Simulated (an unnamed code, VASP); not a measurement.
# HfO2: VASP beside the unnamed code, part 2 of 2

Aim: how closely do two programs agree when they are given the same cell, functional and k mesh? The structure shown is frame 120 of VASP's trajectory.

VASP 6.6.1 and the unnamed code.

So far: The starting structure; VASP: dynamics, PBEsol.

## Step 3: unnamed code: single point, PBEsol

Level of this step: the unnamed code beside VASP: Kohn-Sham DFT, plane waves, PBEsol (unnamed code).

The unnamed code runs on its default PAW (the set named soft_2) files.

The same cell, functional, mesh and smearing now go to the unnamed code, which takes its cutoff from its data sets.

Contents of input.yaml:

```yaml
crystal:
  lattice:
    - [0.0, 5.211757, 5.211757]
    - [5.211757, 0.0, 5.211757]
    - [7.817635, 7.817635, 0.0]
  atoms:
    - { symbol: Hf, position: [0.04212399, 0.9514505377, 0.9997730772] }
    - { symbol: Hf, position: [0.0011487489, 0.983407515, 0.3401341966] }
    - { symbol: Hf, position: [0.0477379318, 0.9519138172, 0.6646059198] }
    - { symbol: Hf, position: [0.032323418, 0.4378479657, 0.0030943885] }
    - { symbol: Hf, position: [0.0376687747, 0.4792737843, 0.3318614261] }
    - { symbol: Hf, position: [0.0281857922, 0.4476861642, 0.6732593041] }
    - { symbol: Hf, position: [0.556437781, 0.9267748861, 0.0058467171] }
    - { symbol: Hf, position: [0.5112614613, 0.9542479628, 0.3423455431] }
    - { symbol: Hf, position: [0.5310958473, 0.9615347569, 0.6692771535] }
    - { symbol: Hf, position: [0.5336275271, 0.4324244204, 0.0078940754] }
    - { symbol: Hf, position: [0.5067876342, 0.4828753528, 0.3398113368] }
    - { symbol: Hf, position: [0.5336831706, 0.4316143289, 0.6811549785] }
    - { symbol: O, position: [0.3742285951, 0.3033494271, 0.3038590955] }
    - { symbol: O, position: [0.3607979037, 0.2992457246, 0.6434764478] }
    - { symbol: O, position: [0.3704165409, 0.2817408793, 0.9709160123] }
    - { symbol: O, position: [0.4258943769, 0.8574137282, 0.235044358] }
    - { symbol: O, position: [0.4013535167, 0.9116624202, 0.57087994] }
    - { symbol: O, position: [0.3956889203, 0.9037502132, 0.9037174926] }
    - { symbol: O, position: [0.9614949431, 0.3567334394, 0.2378518567] }
    - { symbol: O, position: [0.9080686225, 0.385384238, 0.5683579497] }
    - { symbol: O, position: [0.8956490105, 0.388470913, 0.9020266359] }
    - { symbol: O, position: [0.8465498295, 0.8025999677, 0.3257437831] }
    - { symbol: O, position: [0.8697303999, 0.7907355427, 0.6360916697] }
    - { symbol: O, position: [0.8900819819, 0.7732768431, 0.9814040947] }
    - { symbol: O, position: [0.0473933167, 0.0927022212, 0.1211752084] }
    - { symbol: O, position: [0.146516904, 0.0276848096, 0.4434830355] }
    - { symbol: O, position: [0.086673333, 0.0807553671, 0.7788622326] }
    - { symbol: O, position: [0.2005134737, 0.6215991076, 0.1005410844] }
    - { symbol: O, position: [0.1764763783, 0.6162108095, 0.4174406966] }
    - { symbol: O, position: [0.1819846935, 0.6124040319, 0.7572412884] }
    - { symbol: O, position: [0.6772788908, 0.0988486225, 0.0931543875] }
    - { symbol: O, position: [0.6758489507, 0.1503846975, 0.4367157715] }
    - { symbol: O, position: [0.6965145343, 0.0992629741, 0.7580973658] }
    - { symbol: O, position: [0.6203467468, 0.5596723907, 0.1106388953] }
    - { symbol: O, position: [0.5720333853, 0.5834792374, 0.4589631007] }
    - { symbol: O, position: [0.5812637658, 0.5690483075, 0.7874324524] }
hamiltonian:
  xc: pbesol
  pseudopotentials: { kind: paw }
kpoints:
  mp_grid: { grid: [1, 1, 1] }
scf:
  occupations: { method: fermi_dirac, width: 0.0259 }
  n_extra_bands: 13
output:
  forces: true
  stress: true
  eigenvalues: true
```

Started as:

```console
dft run input.yaml --threads 8 --pin off --max-ram 18432MiB --backend cpu --events-out ev --progress --plain --runs-dir out
```

Numbers of over 12 decimals in the logs are rounded to 6 here.

Log:

```text
scf.n_extra_bands = 13 over 228 filled bands (N_el = 456.0): the run solves 241 bands
Engine: dft, aarch64-unknown-linux-gnu
Pseudopotentials: kind: paw
Pseudopotential: Hf, paw, valence charge 26, recommended cutoff 420 eV (normal), Hf.paw
Pseudopotential: O, paw, valence charge 6, recommended cutoff 420 eV (normal), O.paw
Functional definition: PBEsol
  exchange = pbesol_x
  correlation = pbesol_c
Crystal: 36 atoms, lattice volume = 424.692 Å³
Basis set: ecut = 420 eV, 8319 PW (Γ), exchange–correlation on 100×100×150 points (8 copies of the dense FFT grid, shifted against one another)
Bands: 241, of which v1, the nominal top of the filled ones, is band 228 counted from 1 (227 counted from 0)
Symmetry: 1 space group operations
Space group: P1 (ITA 1), of the structure as read, at distance tolerance 7.5e-5 Å
k-points: 1
Non-local potential: Hf, projectors of the file, l = 0: 3, l = 1: 2, l = 2: 2, l = 3: 3
Non-local potential: O, projectors of the file, l = 0: 2, l = 1: 2, l = 2: 1
PAW form: soft (Blöchl's): semilocal exchange-correlation on the pseudo side does not see the compensation charge
PAW frozen core: Hf, regenerated for the run's functional, and the local potential with it (the file was generated under x = pbe(κ = 0.804, μ = 0.219515), c = pbe(β = 0.066725))
PAW frozen core: O, regenerated for the run's functional, and the local potential with it (the file was generated under x = pbe(κ = 0.804, μ = 0.219515), c = pbe(β = 0.066725))
PAW one-centre angular grid: Hf, 590 points (default); XC on 64 Gauss nodes
PAW one-centre angular grid: O, 110 points (default); XC on 64 Gauss nodes
Initial density: superposition of atomic densities (neutral atoms: chi_scale 0, normalization atom), corrected by the library's trained network
Initial wavefunctions: pseudopotential atomic-orbital guess
Functional: x = pbesol(κ = 0.804, μ = 0.123457), c = pbesol(β = 0.046)
SCF iter   1: F=—  HF=-200698.706830 eV  |F-HF|=—  |Δ(HF+E_count)|=         —  Δρ=1.61e-2  dr2=8.76e-1  ethr=1.77e-3  ⟨swp⟩=4.0  Hψ=782  notcnv=0
preconditioner: auto → Resta (q_TF=auto, 2.761 Å⁻¹)  ε∞=6.3  [insulator: Δε(μ)=3.957 eV  Ē_g=16.297 eV  σ=0.026 eV  W_gap=1.00  n_scr=148 (ndim 8)  ℏωp=37.5 eV  f_vac=0.059  D(μ)=0.00/eV (n_scr^D=0)  ε∞_Penn≈6.3]
SCF iter   2: F=—  HF=-200698.495333 eV  |F-HF|=—  |Δ(HF+E_count)|=   2.11e-1  Δρ=2.86e-3  dr2=1.69e-2  ethr=1.92e-4  ⟨swp⟩=2.0  Hψ=482  notcnv=0  defer=7
SCF iter   3: F=—  HF=-200698.495877 eV  |F-HF|=—  |Δ(HF+E_count)|=   5.44e-4  Δρ=1.54e-3  dr2=6.12e-3  ethr=3.70e-6  ⟨swp⟩=2.0  Hψ=389  notcnv=0  defer=7
SCF iter   4: F=—  HF=-200698.497634 eV  |F-HF|=—  |Δ(HF+E_count)|=   1.76e-3  Δρ=6.45e-4  dr2=1.44e-3  ethr=1.34e-6  ⟨swp⟩=2.0  Hψ=452  notcnv=0  defer=7
SCF iter   5: F=—  HF=-200698.496810 eV  |F-HF|=—  |Δ(HF+E_count)|=   8.24e-4  Δρ=1.79e-4  dr2=1.43e-4  ethr=3.16e-7  ⟨swp⟩=2.0  Hψ=461  notcnv=0  defer=7
SCF iter   6: F=—  HF=-200698.496823 eV  |F-HF|=—  |Δ(HF+E_count)|=   1.32e-5  Δρ=6.47e-5  dr2=1.97e-5  ethr=3.14e-8  ⟨swp⟩=2.0  Hψ=462  notcnv=0  defer=7
SCF iter   7: F=—  HF=-200698.497193 eV  |F-HF|=—  |Δ(HF+E_count)|=   3.70e-4  Δρ=3.01e-5  dr2=3.35e-6  ethr=4.33e-9  ⟨swp⟩=2.0  Hψ=414  notcnv=0  defer=7
SCF iter   8: F=—  HF=-200698.497193 eV  |F-HF|=—  |Δ(HF+E_count)|=   9.22e-8  Δρ=7.84e-6  dr2=3.37e-7  ethr=7.36e-10  ⟨swp⟩=2.0  Hψ=414  notcnv=0  defer=7
SCF iter   9: F=-200698.497193 eV  HF=-200698.497193 eV  |F-HF|=3.63e-8  |Δ(HF+E_count)|=   1.52e-7  Δρ=3.59e-6  dr2=5.54e-8  ethr=2.19e-11  ⟨swp⟩=10.0  Hψ=1083  notcnv=0
SCF 1 converged in 9 iterations: F = -200698.497193 eV  dr2 = 5.54e-8
  greatest PAW one-centre occupation: 0.999 electrons in one spin orbital (limit 2), on the Hf atom at site 7 (counted from 0), in its partial waves of l = 3
SCF converged after 9 iterations
Free energy (F): -200698.497193 eV
Harris-Foulkes:  -200698.497193 eV  (|F-HF|=3.63e-8)
Internal energy: -200698.497193 eV  (E = F + TS)
E sigma→0 (E₀):  -200698.497193 eV
Fermi energy:    15.842542 eV
--- Per-component energies (eV) ---
  E_band       = -196.189458
  E_kinetic    = 9212.332145
  E_local      = -72696.575890  (includes V_loc(G=0)·N_el)
  E_nonlocal   = -13693.173983
  E_hartree    = 33088.853890
  E_xc         = -5306.913899
  E_vxc        = -5418.015220  (∫ρ·V_xc dr)
  E_paw        = -85328.824740  (= ΣΔE_a)
  E_vpaw       = 16221.459028  (= ΣTr[D̂ρ^β])
  E_aug_tail   = 0.059245  (compensation charges beyond the density's cutoff)
  E_ewald      = -65990.113969
  E_core_change = 15.860009  (= ΣΔE_core)
  E_smearing   = -0.000000  (= −TS)
  E_closure    = 0.000000  (closes the sum)
  Σ components = -200698.497193   (vs F -200698.497193, Δ=0.00e0)
--- Forces (eV/Å), atoms counted from 1 ---
  atom   1  Hf    -0.09960158    -0.18035721    -0.36345177
  atom   2  Hf     0.07920024     0.25944359    -0.15350766
  atom   3  Hf    -0.54462114     0.12931613    -0.63664571
  atom   4  Hf     0.15805145     0.00545888    -0.09118229
  atom   5  Hf    -0.19841721     0.42842370    -0.26662903
  atom   6  Hf    -0.05049836    -0.46485227     0.47399660
  atom   7  Hf     0.10134904     0.07137717     0.35593743
  atom   8  Hf    -0.10225021    -0.40321258    -0.00412358
  atom   9  Hf    -0.21857904     0.51539070     0.04028731
  atom  10  Hf     0.32972914     0.35838150     0.35603591
  atom  11  Hf    -0.16831734    -0.27932542     0.06305359
  atom  12  Hf     0.19026260    -0.26815578     0.38852326
  atom  13  O     -0.33250746     0.22537047    -0.32182158
  atom  14  O      0.40054107     0.02438366    -0.21667397
  atom  15  O      0.11478110    -0.13402732    -0.14062239
  atom  16  O     -0.19435232    -0.32443525     0.12440803
  atom  17  O      0.06748548     0.35247989     0.14814922
  atom  18  O      0.27398945     0.38267078     0.41155525
  atom  19  O      0.31616893    -0.04440312    -0.04273270
  atom  20  O     -0.24262709     0.12740767    -0.38538557
  atom  21  O     -0.14650401     0.24445257    -0.02315666
  atom  22  O      0.18716197    -0.23122321     0.20429411
  atom  23  O      0.29251822    -0.53633134    -0.02442581
  atom  24  O      0.50011292    -0.34405920     0.26714362
[...]
atom  29  O      0.46247665    -0.05055490    -0.08275396
  atom  30  O      0.07482927     0.39640553     0.12563276
  atom  31  O     -0.09029416     0.07627369     0.13177439
  atom  32  O     -0.67756678     0.65886867     0.00351167
  atom  33  O      0.04452625     0.24465515    -0.06563815
  atom  34  O     -0.14263167    -0.34534467    -0.06518147
  atom  35  O     -0.28504233    -0.09423535     0.07816552
  atom  36  O     -0.19916461    -0.30395128     0.10951391
  max |Σ_I F_I| component: 2.37e-4 eV/Å
--- Stress (GPa, compression-positive) ---
      -12.889069      -1.029780      -0.210958
       -1.029780     -13.230391       0.754411
       -0.210958       0.754411      -3.801174
  P = ⅓ Tr σ = -9.9735 GPa (-99.735 kbar)
--- Band table (eV) ---
  k-point 0: bands = [... 224 lower, 13.4151, 13.4489, 13.5026, 13.7726, 17.9133, 18.0050, 18.1188, 18.2014, ... 9 higher]
```

Wall time 3.7 s (8 threads of Arm Neoverse N1, shared host); peak memory 0.69 GiB.

In the SCF lines HF is the Harris–Foulkes energy and dr2 the Hartree energy of the density residual, in eV; the loop may stop once dr2 is under the threshold and the program's other checks hold. Hψ counts applications of the Hamiltonian.

The run ends at a pressure of -9.97 GPa, with forces up to 0.95 eV/Å.

## Step 4: Comparison

Known differences besides the potentials themselves: the data sets hold 456 valence electrons in the unnamed code (default PAW (the set named soft_2) files) and 192 in VASP; the cutoff is 420 eV in the unnamed code and 340 eV in VASP (PREC = Normal, projectors in real space); the unnamed code makes its cores anew for this functional, VASP keeps those of its PBE data sets; VASP leaves aspherical gradient terms in its spheres out (LASPH is not set), the unnamed code keeps them. Total energies have different zeros and are not compared.

Forces on 10 of the 36 atoms, those with the largest forces and the largest differences (eV/Å; atoms numbered as in POSCAR):

| atom | unnamed code x, y, z | VASP x, y, z |
| --- | --- | --- |
| Hf3 | -0.545, 0.129, -0.637 | -0.564, 0.162, -0.605 |
| Hf5 | -0.198, 0.428, -0.267 | -0.194, 0.490, -0.175 |
| Hf6 | -0.050, -0.465, 0.474 | -0.044, -0.452, 0.477 |
| Hf8 | -0.102, -0.403, -0.004 | -0.059, -0.422, -0.086 |
| Hf10 | 0.330, 0.358, 0.356 | 0.344, 0.390, 0.362 |
| O18 | 0.274, 0.383, 0.412 | 0.298, 0.381, 0.404 |
| O23 | 0.293, -0.536, -0.024 | 0.307, -0.539, -0.043 |
| O24 | 0.500, -0.344, 0.267 | 0.535, -0.345, 0.226 |
| O26 | 0.250, -0.399, -0.363 | 0.162, -0.363, -0.334 |
| O32 | -0.678, 0.659, 0.004 | -0.669, 0.687, 0.019 |

The forces differ by 32 meV/Å r.m.s., which is 11.6 % of the r.m.s. force of 0.28 eV/Å (both taken over all components).

## Step 5: Further runs

Further runs change the set-up of one program: the unnamed code's method, potentials or start, or VASP's data sets, cutoff or form of LDA. The table gives the unnamed code less VASP for each quantity, since a change that brings one quantity closer may part another.

| run | r.m.s. force difference (meV/Å) |
| --- | --- |
| as above | 32 |
| cores kept as stored | 32 |
| unnamed code's larger PAW set (cutoff 900 eV) | 32 |
| norm-conserving potentials (cutoff 1143 eV) | 50 |

Wall times of the further runs, in the table's order: the unnamed code 4.8 s, the unnamed code 13 s and the unnamed code 12 s, on 8 threads of Arm Neoverse N1, shared host.

## Step 6: What came out

```
r.m.s. force difference (single point, PBEsol) : 12 % of the r.m.s. force
```

What this shows: The r.m.s. force difference is 12 % of the r.m.s. force (single point, PBEsol), beyond the 3 % picked in this series as the mark of a large difference. Single point, PBEsol, norm-conserving potentials (cutoff 1143 eV): r.m.s. force difference goes from 32 to 50 meV/Å. How closely two codes agree says nothing of how well the functional describes the real material.

[Lines on the potential files, build, host, timing and source positions are cut from VASP's logs without a mark.]

[Logs are printed without paths, hosts, clocks, repeated set-up lines and the standing remarks that a program may print on its own settings, such as how far it seeks lower states.]

[Hosts, paths, dates, database ids (printed as entryN), source tags and the programs' standing remarks are cut or masked in the printed files.]
